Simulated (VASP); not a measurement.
# BiPd (P6_3/mmc) in VASP: further runs

Runs on BiPd. Level: PBEsol. Tasks: electric field gradients, single point.

All numbers are computed with VASP 6.6.1; they aren't measurements. Logs are shortened: lines on timing, memory, paths and dates and some standing lists are left out, and cuts for length are marked.

### 1 The cell of the first run

Symmetry: P6_3/mmc, No. 194, hexagonal system. Conventional cell: a = 4.230 Å, b = 4.230 Å, c = 5.690 Å, α = 90.00°, β = 90.00°, γ = 120.00°. Bi (site symmetry -6m2) has 6 Pd at 2.83 Å and 6 Bi at 3.75 Å within 3.8 Å. Within 3.7 Å of Pd (site symmetry -3m) lie 6 Bi at 2.83 Å and 2 Pd at 2.85 Å.

### 2 Electric field gradients, PBEsol

File INCAR:

```
ALGO = Normal
EDIFF = 1E-8
ENCUT = 520
GGA = PS
ISIF = 2
ISMEAR = -1
LASPH = True
LCHARG = False
LEFG = True
LREAL = False
LWAVE = False
NBANDS = 33
NELM = 80
PREC = Accurate
SIGMA = 0.03
```

File KPOINTS:

```
k-points
0
Gamma
  9 9 6
```

File POSCAR:

```
BiPd
1.0
    4.2300011007      0.0000000000      0.0000000000
   -2.1150005504      3.6632884113      0.0000000000
    0.0000000000      0.0000000000      5.6900000000
Bi Pd
2 2
Direct
    0.3333333333      0.6666666667      0.2500000000
    0.6666666667      0.3333333333      0.7500000000
    0.0000000000      0.0000000000      0.0000000000
    0.0000000000      0.0000000000      0.5000000000
```

Potentials or basis: VASP PAW PBE potentials, release 64 (Bi_d, Pd).

Command:

```bash
cat potpaw_PBE.64/Bi_d/POTCAR potpaw_PBE.64/Pd/POTCAR > POTCAR
mpirun -np 1 vasp_std > vasp.out
```

OUTCAR:

```text
EDIFF = 1E-8
   ENCUT = 520
   GGA = PS
   ISIF = 2
   ISMEAR = -1
   LASPH = True
   LREAL = False
   NELM = 80
   PREC = Accurate

 ion  position               nearest neighbor table
   1  0.333  0.667  0.250-   3 2.83   4 2.83   3 2.83   4 2.83   3 2.83   4 2.83   2 3.75   2 3.75
                             2 3.75   2 3.75   2 3.75   2 3.75
   2  0.667  0.333  0.750-   3 2.83   4 2.83   3 2.83   4 2.83   3 2.83   4 2.83   1 3.75   1 3.75
                             1 3.75   1 3.75   1 3.75   1 3.75
   3  0.000  0.000  0.000-   1 2.83   2 2.83   2 2.83   1 2.83   2 2.83   1 2.83   4 2.85   4 2.85

   4  0.000  0.000  0.500-   1 2.83   2 2.83   2 2.83   1 2.83   2 2.83   1 2.83   3 2.85   3 2.85

  LATTYP: Found a hexagonal cell.
 ALAT       =     4.2300011007
 C/A-ratio  =     1.3451533143

  Lattice vectors:

 A1 = (   4.2300011007,   0.0000000000,   0.0000000000)
 A2 = (  -2.1150005504,   3.6632884113,   0.0000000000)
 A3 = (   0.0000000000,   0.0000000000,   5.6900000000)

Analysis of symmetry for initial positions (statically):
=====================================================================
 Subroutine PRICEL returns:
 Original cell was already a primitive cell.

 Routine SETGRP: Setting up the symmetry group for a
 hexagonal supercell.

 Subroutine GETGRP returns: Found 24 space group operations
 (whereof 12 operations were pure point group operations)
 out of a pool of 24 trial point group operations.

The static configuration has the point symmetry D_3d.
 The point group associated with its full space group is D_6h.

Analysis of symmetry for dynamics (positions and initial velocities):
=====================================================================
 Subroutine PRICEL returns:
 Original cell was already a primitive cell.

 Routine SETGRP: Setting up the symmetry group for a
 hexagonal supercell.

 Subroutine GETGRP returns: Found 24 space group operations
 (whereof 12 operations were pure point group operations)
 out of a pool of 24 trial point group operations.

The dynamic configuration has the point symmetry D_3d.
 The point group associated with its full space group is D_6h.

 Subroutine INISYM returns: Found 24 space group operations
 (whereof 12 operations are pure point group operations),
 and found     1 'primitive' translations

----------------------------------------------------------------------------------------

                                     Primitive cell

  volume of cell :      88.1706

  direct lattice vectors                    reciprocal lattice vectors
     4.230001101  0.000000000  0.000000000     0.236406558  0.136489390  0.000000000
    -2.115000550  3.663288411  0.000000000     0.000000000  0.272978780  0.000000000
     0.000000000  0.000000000  5.690000000     0.000000000  0.000000000  0.175746924

  length of vectors
     4.230001101  4.230001101  5.690000000     0.272978780  0.272978780  0.175746924

  position of ions in fractional coordinates (direct lattice)
     0.333333333  0.666666667  0.250000000
     0.666666667  0.333333333  0.750000000
     0.000000000  0.000000000  0.000000000
     0.000000000  0.000000000  0.500000000

  ion indices of the primitive-cell ions
   primitive index   ion index
                 1           1
                 2           2
                 3           3
                 4           4

----------------------------------------------------------------------------------------

 KPOINTS: k-points

Automatic generation of k-mesh.
 Grid dimensions read from file:
 generate k-points for:    9    9    6

 Generating k-lattice:

  Cartesian coordinates                     Fractional coordinates (reciprocal lattice)
     0.026267395  0.015165488  0.000000000     0.111111111 -0.000000000  0.000000000
     0.000000000  0.030330976  0.000000000     0.000000000  0.111111111  0.000000000
     0.000000000  0.000000000  0.029291154     0.000000000  0.000000000  0.166666667

  Length of vectors
     0.030330976  0.030330976  0.029291154

  Shift w.r.t. Gamma in fractional coordinates (k-lattice)
     0.000000000  0.000000000  0.000000000

 Subroutine IBZKPT returns following result:
 ===========================================

 Found     48 irreducible k-points:

 Following reciprocal coordinates:
            Coordinates               Weight
  0.000000  0.000000  0.000000      1.000000
  0.111111  0.000000  0.000000      6.000000
  0.222222  0.000000  0.000000      6.000000
  0.333333  0.000000  0.000000      6.000000
  0.444444  0.000000  0.000000      6.000000
  0.111111  0.111111  0.000000      6.000000
[... 16 lines left out ...]
  0.333333  0.222222  0.166667     24.000000
  0.333333  0.333333  0.166667      4.000000
 [... further k-points ...]
   k-points           NKPTS =     48   k-points in BZ     NKDIM =     48   number of bands    NBANDS=     33
   number of dos      NEDOS =    301   number of ions     NIONS =      4
   total plane-waves  NPLWV =  43008
   dimension x,y,z NGX =    32 NGY =   32 NGZ =   42
   dimension x,y,z NGXF=    64 NGYF=   64 NGZF=   84
   ions per type =               2   2
   NGX,Y,Z   is equivalent  to a cutoff of  12.58, 12.58, 12.27 a.u.
   NGXF,Y,Z  is equivalent  to a cutoff of  25.15, 25.15, 24.54 a.u.
 SYSTEM =  unknown system
   PREC   = accura    normal or accurate (medium, high low for compatibility)
   ISTART =      0    job   : 0-new  1-cont  2-samecut
   ICHARG =      2    charge: 1-file 2-atom 10-const
   ISPIN  =      1    spin polarized calculation?
   LNONCOLLINEAR =      F non collinear calculations
   LSORBIT =      F    spin-orbit coupling
   LASPH  =      T    aspherical Exc in radial PAW
   ENCUT  =  520.0 eV  38.22 Ry    6.18 a.u.   7.86  7.86 10.58*2*pi/ulx,y,z
   NELM   =     80;   NELMIN=  2; NELMDL= -5     # of ELM steps
   EDIFF  = 0.1E-07   stopping-criterion for ELM
   LREAL  =      F    real-space projection
   EDIFFG = 0.1E-06   stopping-criterion for IOM
   NSW    =      0    number of steps for IOM
   IBRION =     -1    ionic relax: 0-MD 1-quasi-New 2-CG
   NFREE  =      0    steps in history (QN), initial steepest desc. (CG)
   ISIF   =      2    stress and relaxation
   ISYM   =      2    0-nonsym 1-usesym 2-fastsym
   POTIM  = 0.5000    time-step for ionic-motion
   TEBEG  =    0.0;   TEEND  =   0.0 temperature during run
   PSTRESS=    0.0 pullay stress
   NELECT =      50.0000    total number of electrons
   NUPDOWN=      -1.0000    fix difference up-down
   EMIN   =  10.00;   EMAX   =-10.00  energy-range for DOS
   EFERMI =   0.00;   METHOD = LEGACY
   ISMEAR =    -1;   SIGMA  =   0.03  broadening in eV -4-tet -1-fermi 0-gaus
   EFERMI_NEDOS =   21; number of points for ismear=-14 and -15
   IALGO  =     38    algorithm
   IMIX   =      4    mixing-type and parameters
     AMIX     =   0.40;   BMIX     =  1.00
     AMIX_MAG =   1.60;   BMIX_MAG =  1.00
  volume/ion in A,a.u.               =      22.04       148.75
  Fermi-wavevector in a.u.,A,eV,Ry     =   1.355055  2.560682 24.982660  1.836174
  Thomas-Fermi vector in A             =   2.482175
   LORBIT       =      0    0 simple, 1 ext, 2 COOP (PROOUT), +10 PAW based schemes
   GGA     = PS    functional components
   LHFCALC =     F    Hartree Fock is set to
   AEXX    =    0.0000 exact exchange contribution
   IVDW    =     0    specifies the selected vdW correction
   LEPSILON=     F    determine dielectric tensor
   LRPA    =     F    only Hartree local field effects (RPA)
 non-spin polarized calculation
  energy-cutoff  :      520.00
  volume of cell :       88.17
 maximum number of plane-waves:      2391
 NGX is ok and might be reduce to    32
   NGX = 15   NGY = 15   NGZ = 21

 number of electron      49.9999999 magnetization

 Free energy of the ion-electron system (eV)
  ---------------------------------------------------
  ext. energy  EPLUGINS =         0.00000000
  ---------------------------------------------------
  free energy    TOTEN  =       -21.80993017 eV

  energy without entropy =      -21.80065156  energy(sigma->0) =      -21.80529087

 E-fermi :   8.8760     XC(G=0): -11.5185

 val. band max:        8.8649131783   @ k =   0.4444   0.1111   0.1667
 cond. band min:       8.8974249180   @ k =   0.1111   0.0000   0.1667
 fundamental gap:      0.0325117397
 Fermi energy:         8.8760140325

 k-point     1 :       0.0000    0.0000    0.0000
  band No.  band energies     occupation
      1     -13.9212      2.00000
      2     -13.9212      2.00000
      3     -13.8781      2.00000
      4     -13.8771      2.00000
      5     -13.8771      2.00000
      6     -13.8691      2.00000
[... 25 lines left out ...]
     32      15.1686      0.00000
     33      17.0240      0.00000

 k-point     2 :       0.1111    0.0000    0.0000
  band No.  band energies     occupation
      1     -13.9211      2.00000
      2     -13.9183      2.00000
      3     -13.8845      2.00000
      4     -13.8746      2.00000
      5     -13.8742      2.00000
      6     -13.8678      2.00000
[... 25 lines left out ...]
     32      15.6561      0.00000
     33      16.1672      0.00000

 k-point     3 :       0.2222    0.0000    0.0000
  band No.  band energies     occupation
      1     -13.9208      2.00000
      2     -13.9127      2.00000
      3     -13.8914      2.00000
      4     -13.8774      2.00000
      5     -13.8669      2.00000
      6     -13.8605      2.00000
[... 25 lines left out ...]
     32      15.9580      0.00000
     33      15.9627      0.00000

 k-point     4 :       0.3333    0.0000    0.0000
  band No.  band energies     occupation
      1     -13.9205      2.00000
      2     -13.9116      2.00000
      3     -13.8996      2.00000
      4     -13.8739      2.00000
      5     -13.8598      2.00000
      6     -13.8587      2.00000
[... 673 lines left out ...]
     32      16.3287      0.00000
     33      16.4456      0.00000

 k-point    23 :       0.3333    0.2222    0.1667
  band No.  band energies     occupation
      1     -13.9307      2.00000
      2     -13.8976      2.00000
      3     -13.8923      2.00000
      4     -13.8795      2.00000
      5     -13.8687      2.00000
      6     -13.8613      2.00000
[... 25 lines left out ...]
     32      17.1392      0.00000
     33      18.0631      0.00000

 k-point    24 :       0.3333    0.3333    0.1667
  band No.  band energies     occupation
      1     -13.9337      2.00000
      2     -13.8924      2.00000
      3     -13.8924      2.00000
      4     -13.8718      2.00000
      5     -13.8709      2.00000
      6     -13.8709      2.00000
[... 25 lines left out ...]
     32      17.3387      0.00000
     33      18.1186      0.00000

 [... further k-points ...]
[... 5 lines left out ...]
  --------------------------------------------------------------------------------------
  -------------------------------------------------------------------------------------
  Total        0.2818392      0.2818392     -0.2074582     -0.0000000      0.0000000      0.0000000
  in kB        5.1213924      5.1213924     -3.7697920     -0.0000000      0.0000000      0.0000000
  external PRESSURE =       2.1576643 kB  Pullay stress =       0.0000000 kB

 VOLUME and BASIS-vectors are now :
 -----------------------------------------------------------------------------
  energy-cutoff  :      520.00
  volume of cell :       88.17
      direct lattice vectors                 reciprocal lattice vectors
     4.230001101  0.000000000  0.000000000     0.236406558  0.136489390  0.000000000
    -2.115000550  3.663288411  0.000000000     0.000000000  0.272978780  0.000000000
     0.000000000  0.000000000  5.690000000     0.000000000  0.000000000  0.175746924

 POSITION                                       TOTAL-FORCE (eV/Angst)
 -----------------------------------------------------------------------------------
     -0.00000      2.44219      1.42250        -0.000000      0.000000      0.000000
      2.11500      1.22110      4.26750         0.000000      0.000000      0.000000
      0.00000      0.00000      0.00000         0.000000      0.000000      0.000000
      0.00000      0.00000      2.84500         0.000000      0.000000      0.000000
 -----------------------------------------------------------------------------------
    total drift:                               -0.000000      0.000000      0.000000

  FREE ENERGIE OF THE ION-ELECTRON SYSTEM (eV)
  ---------------------------------------------------
  free  energy   TOTEN  =       -21.8099301662 eV

  energy  without entropy=      -21.8006515639  energy(sigma->0) =      -21.80529087

 Electric field gradients (V/A^2)
---------------------------------------------------------------------
 ion       V_xx      V_yy      V_zz      V_xy      V_xz      V_yz
---------------------------------------------------------------------
   1     -35.638   -35.637    71.275     0.001     0.000    -0.000
   2     -35.638   -35.637    71.275     0.001    -0.000     0.000
   3      24.328    24.328   -48.656    -0.000    -0.000     0.000
   4      24.328    24.328   -48.656    -0.000     0.000    -0.000
---------------------------------------------------------------------

 Electric field gradients after diagonalization (V/A^2)
 (convention: |V_zz| > |V_xx| > |V_yy|)
----------------------------------------------------------------------
 ion       V_xx      V_yy      V_zz     asymmetry (V_yy - V_xx)/ V_zz
----------------------------------------------------------------------
   1     -35.638   -35.637    71.275       0.000
   2     -35.638   -35.637    71.275       0.000
   3      24.329    24.328   -48.656       0.000
   4      24.329    24.328   -48.656       0.000
----------------------------------------------------------------------

           NMR quadrupolar parameters

 Cq : quadrupolar parameter    Cq=e*Q*V_zz/h
 eta: asymmetry parameters     (V_yy - V_xx)/ V_zz
 Q  : nuclear electric quadrupole moment in mb (millibarn)
----------------------------------------------------------------------
 ion       Cq(MHz)       eta       Q (mb)
----------------------------------------------------------------------
   1       0.172       0.000       1.000
   2       0.172       0.000       1.000
   3      -0.118       0.000       1.000
   4      -0.118       0.000       1.000
----------------------------------------------------------------------
```

It took 2.2 min on 1 thread of Intel Xeon Platinum 8488C (Sapphire Rapids), shared host; peak memory 0.27 GiB.

What came out:

```yaml
Free_energy: -21.8099 eV
Pressure: 0.2 GPa
Band_gap_on_the_k_mesh: zero (bands 25 and 26 overlap by 3.98 eV)
Largest_electric_field_gradient_by_atom: Bi +71.3; Pd -48.7 V/Å²
```

Stress tensor (GPa, compression positive):
```
 0.51  0.00  0.00
 0.00  0.51  0.00
 0.00  0.00 -0.38
```

Levels at points of the mesh, in eV from the Fermi level:
```tsv
k point	band 23	band 24	band 25	band 26	band 27	band 28
(0.00, 0.00, 0.00)	0.04	0.89	0.89	2.92	3.07	3.18
(0.00, 0.00, 0.50)	-0.85	-0.85	2.41	2.41	2.41	2.41
```

Electric field gradients, principal values (V/Å²):
```tsv
atom	least	middle	greatest (by size)
1 Bi	-35.637	-35.638	71.275
2 Bi	-35.637	-35.638	71.275
3 Pd	24.328	24.329	-48.656
4 Pd	24.328	24.329	-48.656
```

Caveat: without QUAD_EFG the Cq values of the log hold for a quadrupole moment of 1 mb, not for the nuclei; the PAW data sets were made with another functional, which shifts forces and pressure a little; spin-orbit coupling is left out, which moves the levels of the heavy elements.

### 3 Single point, PBEsol

POSCAR is that of step 2.

File INCAR.step1:

```
ALGO = Normal
EDIFF = 1E-6
ENCUT = 520
GGA = PS
ISIF = 2
ISMEAR = -1
LASPH = True
LCHARG = True
LMAXMIX = 4
LREAL = False
LWAVE = False
NBANDS = 33
NELM = 80
PREC = Accurate
SIGMA = 0.03
```

File KPOINTS.step1:

```
k-points
0
Gamma
  9 9 6
```

File INCAR.step2:

```
ALGO = Normal
EDIFF = 1E-6
ENCUT = 520
GGA = PS
ICHARG = 11
ISIF = 2
ISMEAR = -5
LASPH = True
LCHARG = False
LMAXMIX = 4
LORBIT = 11
LREAL = False
LWAVE = False
NBANDS = 33
NEDOS = 1001
NELM = 80
PREC = Accurate
SIGMA = 0.03
```

File KPOINTS.step2:

```
k-points
0
Gamma
  14 14 9
```

Potentials or basis: VASP PAW PBE potentials, release 64 (Bi_d, Pd).

Command:

```bash
cat potpaw_PBE.64/Bi_d/POTCAR potpaw_PBE.64/Pd/POTCAR > POTCAR
cp INCAR.step1 INCAR
cp KPOINTS.step1 KPOINTS
mpirun -np 1 vasp_std > vasp.out
cp INCAR.step2 INCAR
cp KPOINTS.step2 KPOINTS
mpirun -np 1 vasp_std > vasp.out
```

Wall time 3.9 min (1 thread of Intel Xeon Platinum 8488C (Sapphire Rapids), shared host); peak memory 0.41 GiB.

Results (log left out):

```yaml
Valence_electrons_inside_the_program's_atomic_spheres: Bi 12.81; Pd 9.53
```

Levels at points of the mesh, in eV from the Fermi level:
```tsv
k point	band 21	band 22	band 23	band 24	band 25	band 26	band 27	band 28	band 29	band 30
(0.00, 0.00, 0.00)	-2.02	-2.02	0.07	0.92	0.92	2.95	3.10	3.21	3.21	3.69
(0.50, 0.00, 0.00)	-2.43	-2.12	-2.01	-1.98	-1.98	-1.25	1.73	4.19	4.48	4.69
```

Caveat: the PAW data sets were made with another functional, which shifts forces and pressure a little; spin-orbit coupling is left out, which moves the levels of the heavy elements; tetrahedron occupations give inexact forces and stress in metals.
